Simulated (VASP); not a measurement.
# YSe (I4/mmm) in VASP: single point with PBEsol

Aim: the single point of YSe with PBEsol.

All numbers are computed with VASP 6.6.1; they aren't measurements. Logs are shortened: lines on timing, memory, paths and dates and some standing lists are left out, and cuts for length are marked.

**1. The cell of the first run**

It takes space group I4/mmm (No. 139, tetragonal). The conventional cell has a = 4.228 Å, b = 4.228 Å, c = 6.210 Å, α = 90.00°, β = 90.00°, γ = 90.00°. Y (site symmetry 4/mmm) has 6 Se at 2.99 to 3.10 Å within 3.9 Å. Within 3.9 Å of Se (site symmetry 4/mmm) lie 6 Y at 2.99 to 3.10 Å.

**2. Single point, PBEsol (strain +0.040 along x and y, +0.080 along z)**

INCAR reads:

```
ALGO = Fast
EDIFF = 1E-6
ENCUT = 520
GGA = PS
ISIF = 2
ISMEAR = 0
LASPH = T
LCHARG = T
LELF = T
LREAL = F
LVHAR = T
LWAVE = F
NBANDS = 16
NELM = 100
PREC = Accurate
SIGMA = 0.15
```

KPOINTS reads:

```
k-points
0
Gamma
  14 14 14
```

POSCAR reads:

```
YSe
1.0
    0.0000000000      2.9900000000      3.1050000000
    2.9900000000      0.0000000000      3.1050000000
    2.9900000000      2.9900000000      0.0000000000
Y Se
1 1
Direct
    0.0000000000      0.0000000000      0.0000000000
    0.5000000000      0.5000000000      0.5000000000
```

Potentials or basis: VASP PAW PBE potentials, release 64 (Y_sv, Se).

Started as:

```sh
$ cat potpaw_PBE.64/Y_sv/POTCAR potpaw_PBE.64/Se/POTCAR > POTCAR
$ mpirun -np 1 vasp_std > vasp.out
```

OUTCAR:

```text
EDIFF = 1E-6
   ENCUT = 520
   GGA = PS
   ISIF = 2
   ISMEAR = 0
   LASPH = T
   LREAL = F
   NELM = 100
   PREC = Accurate

 ion  position               nearest neighbor table
   1  0.000  0.000  0.000-   2 2.99   2 2.99   2 2.99   2 2.99   2 3.10   2 3.10
   2  0.500  0.500  0.500-   1 2.99   1 2.99   1 2.99   1 2.99   1 3.10   1 3.10

  LATTYP: Found a body centered tetragonal cell.
 ALAT       =     4.2284985515
 C/A-ratio  =     1.4686063917

  Lattice vectors:

 A1 = (  -2.9900000000,   0.0000000000,   3.1050000000)
 A2 = (   2.9900000000,   0.0000000000,   3.1050000000)
 A3 = (   0.0000000000,   2.9900000000,  -3.1050000000)

Analysis of symmetry for initial positions (statically):
=====================================================================
 Subroutine PRICEL returns:
 Original cell was already a primitive cell.

 Routine SETGRP: Setting up the symmetry group for a
 body centered tetragonal supercell.

 Subroutine GETGRP returns: Found 16 space group operations
 (whereof 16 operations were pure point group operations)
 out of a pool of 16 trial point group operations.

The static configuration has the point symmetry D_4h.

Analysis of symmetry for dynamics (positions and initial velocities):
=====================================================================
 Subroutine PRICEL returns:
 Original cell was already a primitive cell.

 Routine SETGRP: Setting up the symmetry group for a
 body centered tetragonal supercell.

 Subroutine GETGRP returns: Found 16 space group operations
 (whereof 16 operations were pure point group operations)
 out of a pool of 16 trial point group operations.

The dynamic configuration has the point symmetry D_4h.

 Subroutine INISYM returns: Found 16 space group operations
 (whereof 16 operations are pure point group operations),
 and found     1 'primitive' translations

----------------------------------------------------------------------------------------

                                     Primitive cell

  volume of cell :      55.5180

  direct lattice vectors                    reciprocal lattice vectors
     0.000000000  2.990000000  3.105000000    -0.167224080  0.167224080  0.161030596
     2.990000000  0.000000000  3.105000000     0.167224080 -0.167224080  0.161030596
     2.990000000  2.990000000  0.000000000     0.167224080  0.167224080 -0.161030596

  length of vectors
     4.310582907  4.310582907  4.228498551     0.286109487  0.286109487  0.286109487

  position of ions in fractional coordinates (direct lattice)
     0.000000000  0.000000000  0.000000000
     0.500000000  0.500000000  0.500000000

  ion indices of the primitive-cell ions
   primitive index   ion index
                 1           1
                 2           2

----------------------------------------------------------------------------------------

 KPOINTS: k-points

Automatic generation of k-mesh.
 Grid dimensions read from file:
 generate k-points for:   14   14   14

 Generating k-lattice:

  Cartesian coordinates                     Fractional coordinates (reciprocal lattice)
    -0.011944577  0.011944577  0.011502185     0.071428571 -0.000000000  0.000000000
     0.011944577 -0.011944577  0.011502185    -0.000000000  0.071428571  0.000000000
     0.011944577  0.011944577 -0.011502185     0.000000000  0.000000000  0.071428571

  Length of vectors
     0.020436392  0.020436392  0.020436392

  Shift w.r.t. Gamma in fractional coordinates (k-lattice)
     0.000000000  0.000000000  0.000000000

 Subroutine IBZKPT returns following result:
 ===========================================

 Found    244 irreducible k-points:

 Following reciprocal coordinates:
            Coordinates               Weight
  0.000000  0.000000  0.000000      1.000000
  0.071429 -0.000000  0.000000      8.000000
  0.142857 -0.000000  0.000000      8.000000
  0.214286  0.000000  0.000000      8.000000
  0.285714 -0.000000  0.000000      8.000000
  0.357143 -0.000000  0.000000      8.000000
[... 16 lines left out ...]
  0.214286  0.142857  0.000000      8.000000
  0.285714  0.142857  0.000000      8.000000
 [... further k-points ...]
   k-points           NKPTS =    244   k-points in BZ     NKDIM =    244   number of bands    NBANDS=     16
   number of dos      NEDOS =    301   number of ions     NIONS =      2
   total plane-waves  NPLWV =  32768
   dimension x,y,z NGX =    32 NGY =   32 NGZ =   32
   dimension x,y,z NGXF=    64 NGYF=   64 NGZF=   64
   ions per type =               1   1
   NGX,Y,Z   is equivalent  to a cutoff of  12.34, 12.34, 12.58 a.u.
   NGXF,Y,Z  is equivalent  to a cutoff of  24.68, 24.68, 25.16 a.u.
 SYSTEM =  unknown system
   PREC   = accura    normal or accurate (medium, high low for compatibility)
   ISTART =      0    job   : 0-new  1-cont  2-samecut
   ICHARG =      2    charge: 1-file 2-atom 10-const
   ISPIN  =      1    spin polarized calculation?
   LNONCOLLINEAR =      F non collinear calculations
   LSORBIT =      F    spin-orbit coupling
   LASPH  =      T    aspherical Exc in radial PAW
   ENCUT  =  520.0 eV  38.22 Ry    6.18 a.u.   8.01  8.01  7.86*2*pi/ulx,y,z
   NELM   =    100;   NELMIN=  2; NELMDL= -5     # of ELM steps
   EDIFF  = 0.1E-05   stopping-criterion for ELM
   LREAL  =      F    real-space projection
   EDIFFG = 0.1E-04   stopping-criterion for IOM
   NSW    =      0    number of steps for IOM
   IBRION =     -1    ionic relax: 0-MD 1-quasi-New 2-CG
   NFREE  =      0    steps in history (QN), initial steepest desc. (CG)
   ISIF   =      2    stress and relaxation
   ISYM   =      2    0-nonsym 1-usesym 2-fastsym
   POTIM  = 0.5000    time-step for ionic-motion
   TEBEG  =    0.0;   TEEND  =   0.0 temperature during run
   PSTRESS=    0.0 pullay stress
   NELECT =      17.0000    total number of electrons
   NUPDOWN=      -1.0000    fix difference up-down
   EMIN   =  10.00;   EMAX   =-10.00  energy-range for DOS
   EFERMI =   0.00;   METHOD = LEGACY
   ISMEAR =     0;   SIGMA  =   0.15  broadening in eV -4-tet -1-fermi 0-gaus
   EFERMI_NEDOS =   21; number of points for ismear=-14 and -15
   IALGO  =     68    algorithm
   IMIX   =      4    mixing-type and parameters
     AMIX     =   0.40;   BMIX     =  1.00
     AMIX_MAG =   1.60;   BMIX_MAG =  1.00
  volume/ion in A,a.u.               =      27.76       187.33
  Fermi-wavevector in a.u.,A,eV,Ry     =   1.103434  2.085188 16.566008  1.217567
  Thomas-Fermi vector in A             =   2.239892
   LORBIT       =      0    0 simple, 1 ext, 2 COOP (PROOUT), +10 PAW based schemes
   GGA     = PS    functional components
   LHFCALC =     F    Hartree Fock is set to
   AEXX    =    0.0000 exact exchange contribution
   IVDW    =     0    specifies the selected vdW correction
   LEPSILON=     F    determine dielectric tensor
   LRPA    =     F    only Hartree local field effects (RPA)
 non-spin polarized calculation
 RMM-DIIS sequential band-by-band and
 Gauss-broadening in eV      SIGMA  =   0.15
  energy-cutoff  :      520.00
  volume of cell :       55.52
 maximum number of plane-waves:      1514
   NGX = 17   NGY = 17   NGZ = 15

 number of electron      17.0000001 magnetization

 Free energy of the ion-electron system (eV)
  ---------------------------------------------------
  ext. energy  EPLUGINS =         0.00000000
  ---------------------------------------------------
  free energy    TOTEN  =       -14.01093976 eV

  energy without entropy =      -13.99488763  energy(sigma->0) =      -14.00291369

 E-fermi :   4.7662     XC(G=0):  -9.6449

 val. band max:        4.7567342591   @ k =   0.2143   0.0000   0.0000
 cond. band min:       4.7814124379   @ k =  -0.2857   0.3571   0.2857
 fundamental gap:      0.0246781788
 Fermi energy:         4.7662378300

 k-point     1 :       0.0000    0.0000    0.0000
  band No.  band energies     occupation
      1     -39.2984      2.00000
      2     -19.2599      2.00000
      3     -19.2440      2.00000
      4     -19.2440      2.00000
      5      -9.8459      2.00000
      6       1.7536      2.00000
[... 8 lines left out ...]
     15      10.7556      0.00000
     16      15.1576      0.00000

 k-point     2 :       0.0714   -0.0000    0.0000
  band No.  band energies     occupation
      1     -39.2981      2.00000
      2     -19.2628      2.00000
      3     -19.2487      2.00000
      4     -19.2443      2.00000
      5      -9.8151      2.00000
      6       1.4414      2.00000
[... 8 lines left out ...]
     15      10.9170      0.00000
     16      14.4179      0.00000

 k-point     3 :       0.1429   -0.0000    0.0000
  band No.  band energies     occupation
      1     -39.2972      2.00000
      2     -19.2770      2.00000
      3     -19.2557      2.00000
      4     -19.2451      2.00000
      5      -9.7277      2.00000
      6       0.7759      2.00000
[... 8 lines left out ...]
     15      11.2871      0.00000
     16      13.4341      0.00000

 k-point     4 :       0.2143    0.0000    0.0000
  band No.  band energies     occupation
      1     -39.2959      2.00000
      2     -19.3032      2.00000
      3     -19.2601      2.00000
      4     -19.2464      2.00000
      5      -9.5976      2.00000
      6       0.0687      2.00000
[... 8 lines left out ...]
     15      11.3019      0.00000
     16      12.9238      0.00000
[... 324 lines left out ...]
 k-point    22 :       0.1429    0.1429    0.0000
  band No.  band energies     occupation
      1     -39.2970      2.00000
      2     -19.2813      2.00000
      3     -19.2507      2.00000
      4     -19.2507      2.00000
      5      -9.7224      2.00000
      6       0.4983      2.00000
[... 8 lines left out ...]
     15      11.5152      0.00000
     16      12.9433      0.00000

 k-point    23 :       0.2143    0.1429    0.0000
  band No.  band energies     occupation
      1     -39.2960      2.00000
      2     -19.2950      2.00000
      3     -19.2553      2.00000
      4     -19.2537      2.00000
      5      -9.6463      2.00000
      6       0.1109      2.00000
[... 8 lines left out ...]
     15      11.7124      0.00000
     16      12.0056      0.00000

 k-point    24 :       0.2857    0.1429    0.0000
  band No.  band energies     occupation
      1     -39.2948      2.00000
      2     -19.3153      2.00000
      3     -19.2615      2.00000
      4     -19.2561      2.00000
      5      -9.5360      2.00000
      6      -0.2866      2.00000
[... 8 lines left out ...]
     15      10.6934      0.00000
     16      12.0773      0.00000

 [... further k-points ...]

------------------------ aborting loop because EDIFF is reached ----------------------------------------

  FORCE on cell =-STRESS in cart. coord.  units (eV):
  Direction    XX          YY          ZZ          XY          YZ          ZX
  --------------------------------------------------------------------------------------
  -------------------------------------------------------------------------------------
  Total       -3.3441518     -3.3441518     -4.0665073      0.0000000      0.0000000      0.0000000
  in kB      -96.5078377    -96.5078377   -117.3540714      0.0000000      0.0000000      0.0000000
  external PRESSURE =    -103.4565823 kB  Pullay stress =       0.0000000 kB

 VOLUME and BASIS-vectors are now :
 -----------------------------------------------------------------------------
  energy-cutoff  :      520.00
  volume of cell :       55.52
      direct lattice vectors                 reciprocal lattice vectors
     0.000000000  2.990000000  3.105000000    -0.167224080  0.167224080  0.161030596
     2.990000000  0.000000000  3.105000000     0.167224080 -0.167224080  0.161030596
     2.990000000  2.990000000  0.000000000     0.167224080  0.167224080 -0.161030596

 POSITION                                       TOTAL-FORCE (eV/Angst)
 -----------------------------------------------------------------------------------
      0.00000      0.00000      0.00000         0.000000     -0.000000      0.000000
      2.99000      2.99000      3.10500         0.000000      0.000000      0.000000
 -----------------------------------------------------------------------------------
    total drift:                                0.000000     -0.000000     -0.000000

  FREE ENERGIE OF THE ION-ELECTRON SYSTEM (eV)
  ---------------------------------------------------
  free  energy   TOTEN  =       -14.0109397587 eV

  energy  without entropy=      -13.9948876273  energy(sigma->0) =      -14.00291369
```

Wall time 4 min (1 thread of Oxide Virtual Turin-like, shared host); peak memory 0.35 GiB.

Results:

| Property | Result |
| --- | --- |
| Free energy | -14.0109 eV |
| Pressure | -10.3 GPa |
| Band gap on the k mesh | zero (an odd number of electrons rules out a gap without spin polarisation) |

Stress tensor (GPa, compression positive):
```
 -9.65   0.00   0.00
  0.00  -9.65   0.00
  0.00   0.00 -11.74
```

Caveat: the cell differs from its parent crystal (strain +0.040 along x and y, +0.080 along z); the cell stands under tension; the PAW data sets were made with another functional, which shifts forces and pressure a little.

The gap in the log of VASP goes by the Fermi energy; the results here count the filled bands.